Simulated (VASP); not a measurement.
Input of a VASP 6.6.1 run:

INCAR

```
PREC = Accurate
ENCUT = 520
EDIFF = 1E-7
ISMEAR = 0
SIGMA = 0.05
LREAL = False
LASPH = True
NELM = 100
ALGO = Fast
ISIF = 2
LWAVE = False
LCHARG = True
LDIPOL = True
IDIPOL = 3
DIPOL = 0.5 0.5 0.500
GGA = PE
LELF = True
LVHAR = True
LVACPOTAV = True
NBANDS = 44
```

The input KPOINTS:

```
regular mesh
0
Gamma
  6 6 1
```

POSCAR

```
Cs4Au3
1.0
    4.3728817595      0.0000000000      0.0000000000
    0.0000000000      4.3728817595      0.0000000000
    0.0000000000      0.0000000000     28.1186452785
Cs Au
4 3
Direct
    0.5000000000      0.5000000000      0.2667269325
    0.5000000000      0.5000000000      0.4222423108
    0.5000000000      0.5000000000      0.5777576892
    0.5000000000      0.5000000000      0.7332730675
    0.0000000000      0.0000000000      0.3444846216
    0.0000000000      0.0000000000      0.5000000000
    0.0000000000      0.0000000000      0.6555153784
```

Potentials or basis: VASP PAW PBE potentials, release 64 (Cs_sv, Au).

The run is started by

```sh
$ cat potpaw_PBE.64/Cs_sv/POTCAR potpaw_PBE.64/Au/POTCAR > POTCAR
$ mpirun -np 1 vasp_std > vasp.out
```

Task: Predict the largest force.

Result: 0.225 eV/Å.

Task: Estimate the band gap on the k mesh.

Result: None (metal or under the smearing width).

Forces on the atoms (eV/Å):
```
Cs   0.000  0.000  0.154
Cs   0.000  0.000  0.099
Cs   0.000  0.000 -0.099
Cs   0.000  0.000 -0.154
Au   0.000  0.000 -0.225
Au   0.000  0.000  0.000
Au   0.000  0.000  0.225
```

Spin-orbit coupling is left out, which matters for the levels of Au, Cs.

Cost: the PBE single point behind this (7 atoms in its input) needed 4.8 min on one MPI rank of AMD EPYC 9R45 (Zen 5). The host was shared, so the time is rough.
